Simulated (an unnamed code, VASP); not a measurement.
# Lu (hcp) in two plane-wave programs, part 2 of 2

Wanted: the spread between two codes on one cell, functional and k mesh. The cell is taken from a series of runs on this material, whose earlier steps may have relaxed, scaled, displaced or heated it; both programs get it as it stands.

VASP 6.6.1 and the unnamed code.

So far. Step 2 (VASP: single point, r2SCANh with an exact-exchange …): The data set Lu_3 holds the 4f electrons frozen in the core, so no f bands or f moments appear. The k-mesh is coarse for a metal. The PAW data sets were made with PBE, which is usual practice but a small mismatch for other functionals.

## (3) the unnamed code: single point, r2SCANh with an exact-exchange share of 0.1

Level of this step: the unnamed code beside VASP: Kohn-Sham DFT, plane waves, r2SCANh (unnamed code).

The unnamed code runs on its PAW soft_1 files.

The same cell, functional, mesh and smearing now go to the unnamed code.

The input, input.yaml:

```yaml
crystal:
  lattice:
    - [3.5063224642, 0.0, 0.0]
    - [-1.7531612321, 3.0365643279, 0.0]
    - [0.0, 0.0, 5.4505837482]
  atoms:
    - { symbol: Lu, position: [0.3333333333, 0.6666666667, 0.25] }
    - { symbol: Lu, position: [0.6666666667, 0.3333333333, 0.75] }
basis:
  ecutwfc: 500
  xc_grid: 2
hamiltonian:
  xc: r2scanh
  pseudopotentials: { kind: paw, paw: { folder: soft_1 } }
kpoints:
  mp_grid: { grid: [7, 7, 4] }
scf:
  occupations: { method: fermi_dirac, width: 0.05 }
  max_iter: 150
output:
  forces: true
  stress: true
checkpoint:
  write: "../Lu.r2scanh.run"
  compress: false
  write_wavefunctions: false
  write_every: 100000
```

Launch:

```sh
$ dft run input.yaml --threads 8 --pin off --max-ram 13189MiB --backend cpu --events-out ev --progress --plain --runs-dir out
```

Numbers of over 12 decimals in the logs are rounded to 6 here.

The program printed:

```text
Warning: output.stress: scf.convergence.dr2_threshold = 1e-7 eV (the SCF's general default) is looser than the 2e-10 eV advised for a printed stress (1e-10 eV for each atom of the cell: 2). What an SCF threshold leaves in a stress goes as its square root, and in the free energy as the threshold itself, and one threshold admits the most on a small cell: [figures from the program's tests cut] Set scf.convergence.dr2_threshold to 2e-10 eV or tighter. The threshold is an SCF's pass mark: one that does not reach it within its budget of iterations ends unconverged, or closes short of it on a stop that the run arms, and scf.convergence.dr2_threshold's page says what that costs each kind of run
Warning: output.stress: scf.exx.energy_threshold = 1e-6 eV is looser than the 2e-8 eV advised for a stress under a hybrid functional (1e-8 eV for each atom of the cell: 2). Every SCF of the exchange loop can meet its threshold on dr2 while the loop round them stops early: no threshold on dr2 bounds what that leaves in the stress. Set scf.exx.energy_threshold to 2e-8 eV or tighter. The threshold is the loop's pass mark: a loop that does not reach it within its budget of cycles ends unconverged, and scf.exx.energy_threshold's page has the law
band count auto-derived: 31 (N_el = 50.0; filled up to band 25; 30 by the electrons, moments and atoms)
Engine: dft, aarch64-unknown-linux-gnu
Pseudopotentials: kind: paw
Pseudopotential: Lu, paw, valence charge 25, recommended cutoff 500 eV (meta_gga), soft_1/Lu.paw
Functional definition: r2SCANh
  parameter a = 0.1
  parameter k0 = 0.174
  parameter k1 = 0.065
  parameter a1 = 4.9479
  exchange = (1 - a)*r2scan_x(k0 = k0, k1 = k1, a1 = a1) + a*exact_x
  correlation = r2scan_c
Crystal: 2 atoms, lattice volume = 58.033 Å³
Basis set: ecut = 500 eV, 1459 PW (Γ), exchange–correlation on 54×54×80 points (8 copies of the dense FFT grid, shifted against one another)
Bands: 31, of which v1, the nominal top of the filled ones, is band 25 counted from 1 (24 counted from 0)
Symmetry: 24 space group operations
Space group: P63/mmc (ITA 194), of the structure as read, at distance tolerance 3.9e-5 Å
k-points: 24 of 196
Non-local potential: Lu, projectors of the file, l = 0: 3, l = 1: 2, l = 2: 2, l = 3: 3
PAW form: soft (Blöchl's): semilocal exchange-correlation on the pseudo side does not see the compensation charge
PAW frozen core: Lu, regenerated for the run's functional, and the local potential with it (the file was generated under x = pbe(κ = 0.804, μ = 0.219515), c = pbe(β = 0.066725))
PAW one-centre angular grid: Lu, 974 points (default); XC on 160 Gauss nodes
Initial density: superposition of atomic densities (chi_scale 0.1, normalization cell)
Initial wavefunctions: pseudopotential atomic-orbital guess
Functional: x = r2scan, c = r2scan; τ floored in thin density (d = 2e-4 eV/Å³), warm-up for x = 0.9 r2scan + 0.1 exact, c = r2scan; τ floored in thin density (d = 2e-4 eV/Å³)
iter 1 solved again at ethr=3.19e-4 eV; its pass at ethr=1.00e-1 eV (dr2=1.59e-1 eV) is discarded
SCF iter   1: F=—  HF=-29488.451802 eV  |F-HF|=—  |Δ(HF+E_count)|=         —  Δρ=1.79e-2  dr2=1.73e-1  dr2_τ=1.23e-2  ethr=3.19e-4  ⟨swp⟩=5.5  Hψ=4633  notcnv=0
preconditioner: auto → Kerker (q_TF=auto, 2.661 Å⁻¹)  [metal: Δε(μ)=0.063 eV  Ē_g=13.183 eV  σ=0.050 eV  W_gap=0.30  n_scr=22 (ndim 8)  ℏωp=33.1 eV  f_vac=0.000  D(μ)=2.93/eV (n_scr^D=22)]
SCF iter   2: F=—  HF=-29488.557116 eV  |F-HF|=—  |Δ(HF+E_count)|=   1.05e-1  Δρ=1.44e-2  dr2=1.40e-1  dr2_τ=5.61e-3  ethr=3.19e-4  ⟨swp⟩=4.0  Hψ=2386  notcnv=0
SCF iter   3: F=—  HF=-29488.555290 eV  |F-HF|=—  |Δ(HF+E_count)|=   1.83e-3  Δρ=1.03e-2  dr2=6.85e-2  dr2_τ=1.81e-3  ethr=2.80e-4  ⟨swp⟩=3.2  Hψ=1836  notcnv=0  defer=1
SCF iter   4: F=—  HF=-29488.563347 eV  |F-HF|=—  |Δ(HF+E_count)|=   8.06e-3  Δρ=4.20e-3  dr2=1.09e-2  dr2_τ=5.81e-4  ethr=1.37e-4  ⟨swp⟩=3.0  Hψ=1537  notcnv=0
iter 5 solved again at ethr=1.17e-6 eV; its pass at ethr=2.19e-5 eV (dr2=5.87e-4 eV) is discarded
SCF iter   5: F=—  HF=-29488.564896 eV  |F-HF|=—  |Δ(HF+E_count)|=   1.55e-3  Δρ=9.97e-4  dr2=5.23e-4  dr2_τ=5.11e-5  ethr=1.17e-6  ⟨swp⟩=4.6  Hψ=3764  notcnv=0  defer=1
eigensolver tolerance schedule: the retry pair's looser diagonalisation over-reported the residual by 0.12 of it (diagonalisation noise at 0.13 of the residual, at the tolerance the schedule requests for it); recorded, not acted on — ethr = c·dr2/N_el stays at c = 1.0e-1
SCF iter   6: F=—  HF=-29488.565039 eV  |F-HF|=—  |Δ(HF+E_count)|=   1.43e-4  Δρ=2.22e-4  dr2=2.87e-5  dr2_τ=1.24e-6  ethr=1.05e-6  ⟨swp⟩=3.0  Hψ=1476  notcnv=0  defer=1
SCF iter   7: F=—  HF=-29488.565051 eV  |F-HF|=—  |Δ(HF+E_count)|=   1.15e-5  Δρ=4.96e-5  dr2=2.30e-6  dr2_τ=6.49e-8  ethr=5.74e-8  ⟨swp⟩=3.8  Hψ=1684  notcnv=0  defer=1
SCF iter   8: F=—  HF=-29488.565051 eV  |F-HF|=—  |Δ(HF+E_count)|=   4.58e-7  Δρ=2.46e-5  dr2=3.16e-7  dr2_τ=2.01e-8  ethr=4.60e-9  ⟨swp⟩=4.8  Hψ=2356  notcnv=0  defer=1
[...]
SCF 1 converged in 11 iterations: F = -29488.565051 eV  dr2 = 1.79e-10
  greatest PAW one-centre occupation: 0.997 electrons in one spin orbital (limit 2), on the Lu atom at site 1 (counted from 0), in its partial waves of l = 0
Initial density: handed on by an earlier stage of this run
Initial wavefunctions: those handed on with the density
Functional: x = 0.9 r2scan + 0.1 exact, c = r2scan; τ floored in thin density (d = 2e-4 eV/Å³)
Frozen-core exchange: fock
iter 1 solved again at ethr=1.41e-6 eV; its pass at ethr=1.00e-1 eV (dr2=7.05e-4 eV) is discarded
SCF iter   1: F=—  HF=-29484.702437 eV  |F-HF|=—  |Δ(HF+E_count)|=         —  Δρ=5.07e-3  dr2=7.76e-3  dr2_τ=5.36e-4  ethr=1.41e-6  ⟨swp⟩=6.5  Hψ=4692  notcnv=0
eigensolver tolerance schedule calibrated: the retry pair's looser diagonalisation under-reported the residual by θ = 0.90 (0.19/decade); ethr = c·dr2/N_el runs at the constant in force after the calibration composes with the one it found (an armed cap, an earlier calibration), c = 2.9e-2
preconditioner: auto → none  [insulator: Δε(μ)=0.111 eV  Ē_g=14.788 eV  σ=0.050 eV  W_gap=0.50  n_scr=22 (ndim 8)  ℏωp=33.1 eV  f_vac=0.000  D(μ)=1.81/eV (n_scr^D=22)]
SCF iter   2: F=—  HF=-29484.691116 eV  |F-HF|=—  |Δ(HF+E_count)|=   1.13e-2  Δρ=3.67e-3  dr2=6.27e-3  dr2_τ=1.32e-3  ethr=1.41e-6  ⟨swp⟩=5.0  Hψ=2896  notcnv=0
SCF iter   3: F=—  HF=-29484.686105 eV  |F-HF|=—  |Δ(HF+E_count)|=   5.01e-3  Δρ=6.25e-4  dr2=1.97e-4  dr2_τ=1.51e-5  ethr=1.41e-6  ⟨swp⟩=4.4  Hψ=2467  notcnv=0
SCF iter   4: F=—  HF=-29484.686115 eV  |F-HF|=—  |Δ(HF+E_count)|=   9.96e-6  Δρ=1.04e-4  dr2=5.17e-6  dr2_τ=1.11e-6  ethr=1.02e-7  ⟨swp⟩=3.9  Hψ=1693  notcnv=0
SCF iter   5: F=-29484.686116 eV  HF=-29484.686116 eV  |F-HF|=2.31e-8  |Δ(HF+E_count)|=   6.57e-7  Δρ=2.88e-5  dr2=1.78e-7  dr2_τ=1.04e-7  ethr=2.72e-9  ⟨swp⟩=5.0  Hψ=2828  notcnv=0  defer=1
SCF 2 stopped early in 5 iterations: F = -29484.686116 eV  dr2 = 1.78e-7
hybrid outer 1: dexx = +3.379e-3 eV, tail = 1.31e-5 eV
Frozen-core exchange: fock
SCF iter   1: F=—  HF=-29484.686063 eV  |F-HF|=—  |Δ(HF+E_count)|=         —  Δρ=1.12e-5  dr2=4.19e-8  dr2_τ=8.75e-9  ethr=1.31e-7  ⟨swp⟩=4.2  Hψ=1574  notcnv=0
preconditioner: auto → none  [insulator: Δε(μ)=0.152 eV  Ē_g=14.599 eV  σ=0.050 eV  W_gap=0.64  n_scr=22 (ndim 8)  ℏωp=33.1 eV  f_vac=0.000  D(μ)=1.43/eV (n_scr^D=8)]
SCF iter   2: F=—  HF=-29484.686064 eV  |F-HF|=—  |Δ(HF+E_count)|=   5.24e-7  Δρ=6.92e-6  dr2=1.54e-8  dr2_τ=1.64e-9  ethr=5.73e-11  ⟨swp⟩=5.3  Hψ=3221  notcnv=0  defer=2
SCF iter   3: F=—  HF=-29484.686064 eV  |F-HF|=—  |Δ(HF+E_count)|=   1.46e-8  Δρ=2.89e-6  dr2=3.35e-9  dr2_τ=9.34e-10  ethr=2.59e-11  ⟨swp⟩=4.2  Hψ=2347  notcnv=0  defer=1
SCF iter   4: F=-29484.686064 eV  HF=-29484.686064 eV  |F-HF|=9.02e-10  |Δ(HF+E_count)|=   1.98e-9  Δρ=1.15e-6  dr2=5.08e-10  dr2_τ=1.78e-10  ethr=5.70e-12  ⟨swp⟩=4.2  Hψ=2326  notcnv=0  defer=1
SCF 3 converged in 4 iterations: F = -29484.686064 eV  dr2 = 5.08e-10
  Residual-converged pass: ⟨swp⟩=2.2  Hψ=1047  notcnv=0  max |occ|·‖R‖ = 2.4e-6 eV (tolerance 2.4e-6 eV)  dr2=5.07e-10  dr2_τ=1.78e-10  dr2_onsite=1.49e-9  max |Δocc| = 2.2e-13
hybrid outer 2: dexx = +1.218e-7 eV, tail = 6.82e-9 eV, Δε = 1.84e-3 eV (about 8.39e-5 eV left of the loop's levels)
hybrid SCF converged: 2 outer / 9 inner (+11 warm-up), last move |dexx| = 1.22e-7 eV, tail = 6.82e-9 eV
Stability not checked: this state was not tested for a lower state beside it, because the functional holds exact exchange (a hybrid, or Hartree-Fock), whose exchange loop this test does not read (fock_operator; see scf.lower_state_search)
Free energy (F): -29484.686064 eV
Frozen-core exchange: fock
Harris-Foulkes:  -29484.686064 eV  (|F-HF|=9.02e-10)
Internal energy: -29484.673681 eV  (E = F + TS)
E sigma→0 (E₀):  -29484.679872 eV
Entropy (-TS):   -0.012383 eV (-6.191 meV/atom)
Fermi energy:    13.676163 eV
--- Per-component energies (eV) ---
  E_band       = -82.079902
  E_kinetic    = 832.613319
  E_local      = -13654.223290  (includes V_loc(G=0)·N_el)
  E_nonlocal   = 1339.715267
  E_hartree    = 5702.394042
  E_xc         = -371.715427
  E_vxc        = -513.831735  (∫ρ·V_xc dr)
  E_exx        = -92.843353  (= α·E_x^exact, valence–valence)
  E_paw        = -14787.378296  (= ΣΔE_a)
  E_vpaw       = 666.612226  (= ΣTr[D̂ρ^β])
  E_aug_tail   = -0.000020  (compensation charges beyond the density's cutoff)
  E_vtau       = 27.934520  (kinetic-family band-sum trace: ∫τ·v_τ [+ j·A + Jᵃ·Aᵃ] dr)
  E_ewald      = -8455.826668
  E_core_change = 2.590746  (= ΣΔE_core)
  E_smearing   = -0.012383  (= −TS)
  E_closure    = -0.000000  (closes the sum)
  Σ components = -29484.686064   (vs F -29484.686064, Δ=-3.64e-12)
--- Forces (eV/Å), atoms counted from 1 ---
  atom   1  Lu     0.00000000    -0.00000000     0.00000000
  atom   2  Lu     0.00000000     0.00000000     0.00000000
  max |Σ_I F_I| component: 2.31e-18 eV/Å
--- Stress (GPa, compression-positive) ---
        0.557263      -0.000000       0.000000
       -0.000000       0.557263       0.000000
        0.000000       0.000000       0.438469
  P = ⅓ Tr σ = 0.5177 GPa (5.177 kbar)
--- Band table (eV; the first three rows and the last of 24) ---
  k-point 0: bands = [... 21 lower, 7.4721, 7.4768, 11.0295, 14.3667, 16.4914, 16.4914, 17.0381]
  k-point 1: bands = [... 21 lower, 7.4728, 7.4761, 10.3109, 14.5134, 16.3105, 16.3105, 16.4924]
  k-point 2: bands = [... 21 lower, 7.4745, 8.7201, 8.7201, 15.3498, 15.3498, 16.3994, 16.3994]
  k-point 23: bands = [... 21 lower, 7.4512, 12.3423, 12.3423, 13.7965, 13.7965, 14.3098, 14.3098]
  guard bands above this table: 3 of the run's 31 bands. The solve was not asked for them (output.publish_guard_bands: true or output.eigenvalues: true publishes all)
```

Elapsed: 17 s, on 8 threads of Arm Neoverse V1, shared host; peak memory 2 GiB.

The run ends at a pressure of 0.52 GPa.

## (4) Side by side

Known differences besides the potentials themselves: exact exchange at q = 0 is treated differently, which shows on coarse meshes; VASP keeps PBE cores, the unnamed code makes them for the functional; the data sets hold 50 valence electrons in the unnamed code (on its PAW soft_1 files) and 18 in VASP; the cutoff is 500 eV in the unnamed code and 400 eV in VASP; VASP takes a coarser grid for exact exchange (PRECFOCK = Fast). Total energies have different zeros and are not compared.

Both answers:

```tsv
quantity	unnamed code	VASP	difference
pressure (GPa)	0.52	0.41	+0.11
```

## (5) Outcome

```yaml
difference_in_pressure_single_point_r2scanh_with_an_exact_exchange_share_of_0p1: 0.11 GPa
```

What this shows: The difference in pressure is 0.11 GPa (single point, r2SCANh with an exact-exchange share of 0.1), within the 1 GPa picked in this series as the mark of a large difference. The data sets hold unlike numbers of valence electrons (50 in the unnamed code and 18 in VASP), so part of the differences may come from the potentials. Such differences can come from data sets, numerical settings and the points named under the comparisons, not from the functional's error against experiment.

[Lines on the potential files, build, host, timing and source positions are cut from VASP's logs without a mark.]

[Logs are printed without paths, hosts, clocks, repeated set-up lines and the standing remarks that a program may print on its own settings, such as how far it seeks lower states.]

[Hosts, paths, dates, database ids (printed as entryN), source tags and the programs' standing remarks are cut or masked in the printed files.]

[VASP runs that did not converge can be left out without a line of their own.]
